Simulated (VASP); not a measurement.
# Be2Ag (Fd-3m) in VASP: further runs

Runs on Be2Ag. Level: PBE. Tasks: single point, relaxation of cell and atoms.

All numbers are computed with VASP 6.6.1; they aren't measurements. Logs are shortened: lines on timing, memory, paths and dates and some standing lists are left out, and cuts for length are marked.

## (1) Starting point

The structure is cubic, space group Fd-3m (No. 227). Conventional cell: a = 6.407 Å, b = 6.407 Å, c = 6.407 Å, α = 90.00°, β = 90.00°, γ = 90.00°. Be (site symmetry -3m) is surrounded by 6 Be at 2.27 Å. Ag (site symmetry -43m) has 12 Be at 2.66 Å and 4 Ag at 2.77 Å as nearest neighbours.

## (2) Single point, PBE

INCAR

```
SYSTEM = Be2Ag
  PREC = Accurate
  ENCUT = 520
  EDIFF = 1E-7
  ISMEAR = 0
  SIGMA = 0.1
  LREAL = .False.
  LASPH = .True.
  NELM = 100
  ALGO = Fast
  ISIF = 2
  LWAVE = .False.
  LCHARG = .False.
  GGA = PE
  NBANDS = 24
```

KPOINTS

```
Automatic mesh
0
Gamma
  6 6 6
  0 0 0
```

POSCAR

```
Be2Ag
1.0
    0.0000000000      3.2034220581      3.2034220581
    3.2034220581      0.0000000000      3.2034220581
    3.2034220581      3.2034220581      0.0000000000
Be Ag
4 2
Direct
    0.1250000000      0.1250000000      0.1250000000
    0.6250000000      0.1250000000      0.1250000000
    0.1250000000      0.1250000000      0.6250000000
    0.1250000000      0.6250000000      0.1250000000
    0.5000000000      0.5000000000      0.5000000000
    0.7500000000      0.7500000000      0.7500000000
```

Potentials or basis: VASP PAW PBE potentials, release 64 (Be, Ag).

Run with:

```console
cat potpaw_PBE.64/Be/POTCAR potpaw_PBE.64/Ag/POTCAR > POTCAR
mpirun -np 1 vasp_std > vasp.out
```

OUTCAR:

```text
SYSTEM = Be2Ag
   PREC = Accurate
   ENCUT = 520
   EDIFF = 1E-7
   ISMEAR = 0
   LREAL = .False.
   LASPH = .True.
   NELM = 100
   ISIF = 2
   GGA = PE

 ion  position               nearest neighbor table
   1  0.125  0.125  0.125-   2 2.27   3 2.27   4 2.27   3 2.27   4 2.27   2 2.27   6 2.66   5 2.66
                             6 2.66   5 2.66   6 2.66   5 2.66
   2  0.625  0.125  0.125-   1 2.27   3 2.27   4 2.27   1 2.27   3 2.27   4 2.27   5 2.66   6 2.66
                             5 2.66   6 2.66   6 2.66   5 2.66
   3  0.125  0.125  0.625-   1 2.27   1 2.27   2 2.27   4 2.27   4 2.27   2 2.27   6 2.66   5 2.66
                             6 2.66   5 2.66   6 2.66   5 2.66
   4  0.125  0.625  0.125-   1 2.27   3 2.27   1 2.27   2 2.27   3 2.27   2 2.27   6 2.66   5 2.66
                             6 2.66   5 2.66   6 2.66   5 2.66
   5  0.500  0.500  0.500-   3 2.66   4 2.66   2 2.66   3 2.66   1 2.66   2 2.66   4 2.66   1 2.66
                             1 2.66   2 2.66   3 2.66   4 2.66   6 2.77   6 2.77   6 2.77   6 2.77
   6  0.750  0.750  0.750-   1 2.66   2 2.66   4 2.66   2 2.66   3 2.66   3 2.66   4 2.66   2 2.66
                             3 2.66   1 2.66   4 2.66   1 2.66   5 2.77   5 2.77   5 2.77   5 2.77

  LATTYP: Found a face centered cubic cell.
 ALAT       =     6.4068441162

  Lattice vectors:

 A1 = (   0.0000000000,   3.2034220581,   3.2034220581)
 A2 = (   3.2034220581,   0.0000000000,   3.2034220581)
 A3 = (   3.2034220581,   3.2034220581,   0.0000000000)

Analysis of symmetry for initial positions (statically):
=====================================================================
 Subroutine PRICEL returns:
 Original cell was already a primitive cell.

 Routine SETGRP: Setting up the symmetry group for a
 face centered cubic supercell.

 Subroutine GETGRP returns: Found 48 space group operations
 (whereof 24 operations were pure point group operations)
 out of a pool of 48 trial point group operations.

The static configuration has the point symmetry T_d .
 The point group associated with its full space group is O_h .

Analysis of symmetry for dynamics (positions and initial velocities):
=====================================================================
 Subroutine PRICEL returns:
 Original cell was already a primitive cell.

 Routine SETGRP: Setting up the symmetry group for a
 face centered cubic supercell.

 Subroutine GETGRP returns: Found 48 space group operations
 (whereof 24 operations were pure point group operations)
 out of a pool of 48 trial point group operations.

The dynamic configuration has the point symmetry T_d .
 The point group associated with its full space group is O_h .

 Subroutine INISYM returns: Found 48 space group operations
 (whereof 24 operations are pure point group operations),
 and found     1 'primitive' translations

----------------------------------------------------------------------------------------

                                     Primitive cell

  volume of cell :      65.7465

  direct lattice vectors                    reciprocal lattice vectors
     0.000000000  3.203422058  3.203422058    -0.156083086  0.156083086  0.156083086
     3.203422058  0.000000000  3.203422058     0.156083086 -0.156083086  0.156083086
     3.203422058  3.203422058  0.000000000     0.156083086  0.156083086 -0.156083086

  length of vectors
     4.530322921  4.530322921  4.530322921     0.270343835  0.270343835  0.270343835

  position of ions in fractional coordinates (direct lattice)
     0.125000000  0.125000000  0.125000000
     0.625000000  0.125000000  0.125000000
     0.125000000  0.125000000  0.625000000
     0.125000000  0.625000000  0.125000000
     0.500000000  0.500000000  0.500000000
     0.750000000  0.750000000  0.750000000

  ion indices of the primitive-cell ions
   primitive index   ion index
                 1           1
                 2           2
                 3           3
                 4           4
                 5           5
                 6           6

----------------------------------------------------------------------------------------

 KPOINTS: Automatic mesh

Automatic generation of k-mesh.
 Grid dimensions read from file:
 generate k-points for:    6    6    6

 Generating k-lattice:

  Cartesian coordinates                     Fractional coordinates (reciprocal lattice)
    -0.026013848  0.026013848  0.026013848     0.166666667  0.000000000  0.000000000
     0.026013848 -0.026013848  0.026013848     0.000000000  0.166666667  0.000000000
     0.026013848  0.026013848 -0.026013848     0.000000000  0.000000000  0.166666667

  Length of vectors
     0.045057306  0.045057306  0.045057306

  Shift w.r.t. Gamma in fractional coordinates (k-lattice)
     0.000000000  0.000000000  0.000000000

 Subroutine IBZKPT returns following result:
 ===========================================

 Found     16 irreducible k-points:

 Following reciprocal coordinates:
            Coordinates               Weight
  0.000000  0.000000  0.000000      1.000000
  0.166667  0.000000  0.000000      8.000000
  0.333333  0.000000  0.000000      8.000000
  0.500000  0.000000  0.000000      4.000000
  0.166667  0.166667  0.000000      6.000000
  0.333333  0.166667  0.000000     24.000000
[... 8 lines left out ...]
 -0.333333  0.333333  0.166667     24.000000
 -0.333333  0.500000  0.166667     12.000000
   k-points           NKPTS =     16   k-points in BZ     NKDIM =     16   number of bands    NBANDS=     24
   number of dos      NEDOS =    301   number of ions     NIONS =      6
   total plane-waves  NPLWV =  46656
   dimension x,y,z NGX =    36 NGY =   36 NGZ =   36
   dimension x,y,z NGXF=    72 NGYF=   72 NGZF=   72
   ions per type =               4   2
   NGX,Y,Z   is equivalent  to a cutoff of  13.21, 13.21, 13.21 a.u.
   NGXF,Y,Z  is equivalent  to a cutoff of  26.42, 26.42, 26.42 a.u.
 SYSTEM =  Be2Ag
   PREC   = accura    normal or accurate (medium, high low for compatibility)
   ISTART =      0    job   : 0-new  1-cont  2-samecut
   ICHARG =      2    charge: 1-file 2-atom 10-const
   ISPIN  =      1    spin polarized calculation?
   LNONCOLLINEAR =      F non collinear calculations
   LSORBIT =      F    spin-orbit coupling
   LASPH  =      T    aspherical Exc in radial PAW
   ENCUT  =  520.0 eV  38.22 Ry    6.18 a.u.   8.42  8.42  8.42*2*pi/ulx,y,z
   NELM   =    100;   NELMIN=  2; NELMDL= -5     # of ELM steps
   EDIFF  = 0.1E-06   stopping-criterion for ELM
   LREAL  =      F    real-space projection
   EDIFFG = 0.1E-05   stopping-criterion for IOM
   NSW    =      0    number of steps for IOM
   IBRION =     -1    ionic relax: 0-MD 1-quasi-New 2-CG
   NFREE  =      0    steps in history (QN), initial steepest desc. (CG)
   ISIF   =      2    stress and relaxation
   ISYM   =      2    0-nonsym 1-usesym 2-fastsym
   POTIM  = 0.5000    time-step for ionic-motion
   TEBEG  =    0.0;   TEEND  =   0.0 temperature during run
   PSTRESS=    0.0 pullay stress
   NELECT =      30.0000    total number of electrons
   NUPDOWN=      -1.0000    fix difference up-down
   EMIN   =  10.00;   EMAX   =-10.00  energy-range for DOS
   EFERMI =   0.00;   METHOD = LEGACY
   ISMEAR =     0;   SIGMA  =   0.10  broadening in eV -4-tet -1-fermi 0-gaus
   EFERMI_NEDOS =   21; number of points for ismear=-14 and -15
   IALGO  =     68    algorithm
   IMIX   =      4    mixing-type and parameters
     AMIX     =   0.40;   BMIX     =  1.00
     AMIX_MAG =   1.60;   BMIX_MAG =  1.00
  volume/ion in A,a.u.               =      10.96        73.95
  Fermi-wavevector in a.u.,A,eV,Ry     =   1.260350  2.381716 21.612604  1.588482
  Thomas-Fermi vector in A             =   2.393864
   LORBIT       =      0    0 simple, 1 ext, 2 COOP (PROOUT), +10 PAW based schemes
   GGA     = PE    functional components
   LHFCALC =     F    Hartree Fock is set to
   AEXX    =    0.0000 exact exchange contribution
   IVDW    =     0    specifies the selected vdW correction
   LEPSILON=     F    determine dielectric tensor
   LRPA    =     F    only Hartree local field effects (RPA)
 non-spin polarized calculation
 RMM-DIIS sequential band-by-band and
 Gauss-broadening in eV      SIGMA  =   0.10
  energy-cutoff  :      520.00
  volume of cell :       65.75
 maximum number of plane-waves:      1807
 NGX is ok and might be reduce to    36
   NGX = 17   NGY = 17   NGZ = 17

 number of electron      29.9999997 magnetization

 Free energy of the ion-electron system (eV)
  ---------------------------------------------------
  ext. energy  EPLUGINS =         0.00000000
  ---------------------------------------------------
  free energy    TOTEN  =       -20.38318224 eV

  energy without entropy =      -20.37549408  energy(sigma->0) =      -20.37933816

 E-fermi :   7.9086     XC(G=0): -11.5140

 val. band max:        7.8727042083   @ k =   0.1667   0.1667   0.0000
 cond. band min:       7.9096766742   @ k =   0.5000   0.3333   0.0000
 fundamental gap:      0.0369724659
 Fermi energy:         7.9085734840

 k-point     1 :       0.0000    0.0000    0.0000
  band No.  band energies     occupation
      1      -1.8660      2.00000
      2       1.3954      2.00000
      3       1.3954      2.00000
      4       1.8712      2.00000
      5       1.8712      2.00000
      6       1.8712      2.00000
[... 16 lines left out ...]
     23      13.4163      0.00000
     24      13.4163      0.00000

 k-point     2 :       0.1667    0.0000    0.0000
  band No.  band energies     occupation
      1      -1.5883      2.00000
      2       1.3961      2.00000
      3       1.3961      2.00000
      4       1.7911      2.00000
      5       1.9233      2.00000
      6       1.9233      2.00000
[... 16 lines left out ...]
     23      15.2039      0.00000
     24      15.2039      0.00000
[... 349 lines left out ...]
     23      17.3178      0.00000
     24      18.0534      0.00000

 k-point    16 :      -0.3333    0.5000    0.1667
  band No.  band energies     occupation
      1       0.5288      2.00000
      2       0.5288      2.00000
      3       1.7267      2.00000
      4       1.7267      2.00000
      5       2.0082      2.00000
      6       2.0082      2.00000
[... 16 lines left out ...]
     23      18.1667      0.00000
     24      18.1667      0.00000

------------------------ aborting loop because EDIFF is reached ----------------------------------------

  FORCE on cell =-STRESS in cart. coord.  units (eV):
  Direction    XX          YY          ZZ          XY          YZ          ZX
  --------------------------------------------------------------------------------------
  -------------------------------------------------------------------------------------
  Total       -0.0555511     -0.0555511     -0.0555511      0.0000000     -0.0000000      0.0000000
  in kB       -1.3537249     -1.3537249     -1.3537249      0.0000000     -0.0000000      0.0000000
  external PRESSURE =      -1.3537249 kB  Pullay stress =       0.0000000 kB

 VOLUME and BASIS-vectors are now :
 -----------------------------------------------------------------------------
  energy-cutoff  :      520.00
  volume of cell :       65.75
      direct lattice vectors                 reciprocal lattice vectors
     0.000000000  3.203422058  3.203422058    -0.156083086  0.156083086  0.156083086
     3.203422058  0.000000000  3.203422058     0.156083086 -0.156083086  0.156083086
     3.203422058  3.203422058  0.000000000     0.156083086  0.156083086 -0.156083086

 POSITION                                       TOTAL-FORCE (eV/Angst)
 -----------------------------------------------------------------------------------
      0.80086      0.80086      0.80086         0.000000      0.000000     -0.000000
      0.80086      2.40257      2.40257         0.000000      0.000000     -0.000000
      2.40257      2.40257      0.80086         0.000000      0.000000     -0.000000
      2.40257      0.80086      2.40257         0.000000      0.000000     -0.000000
      3.20342      3.20342      3.20342        -0.000000     -0.000000     -0.000000
      4.80513      4.80513      4.80513         0.000000      0.000000      0.000000
 -----------------------------------------------------------------------------------
    total drift:                                0.000000      0.000000      0.000000

  FREE ENERGIE OF THE ION-ELECTRON SYSTEM (eV)
  ---------------------------------------------------
  free  energy   TOTEN  =       -20.3831822365 eV

  energy  without entropy=      -20.3754940762  energy(sigma->0) =      -20.37933816
```

Wall time 18 s (1 thread of Intel Xeon 6975P-C (Granite Rapids), shared host); peak memory 0.2 GiB.

Results:

* Free energy: -20.3832 eV
* Pressure: -0.1 GPa
* Band gap on the k mesh: none (metal or under the smearing width)

[end of part 1 of 2]
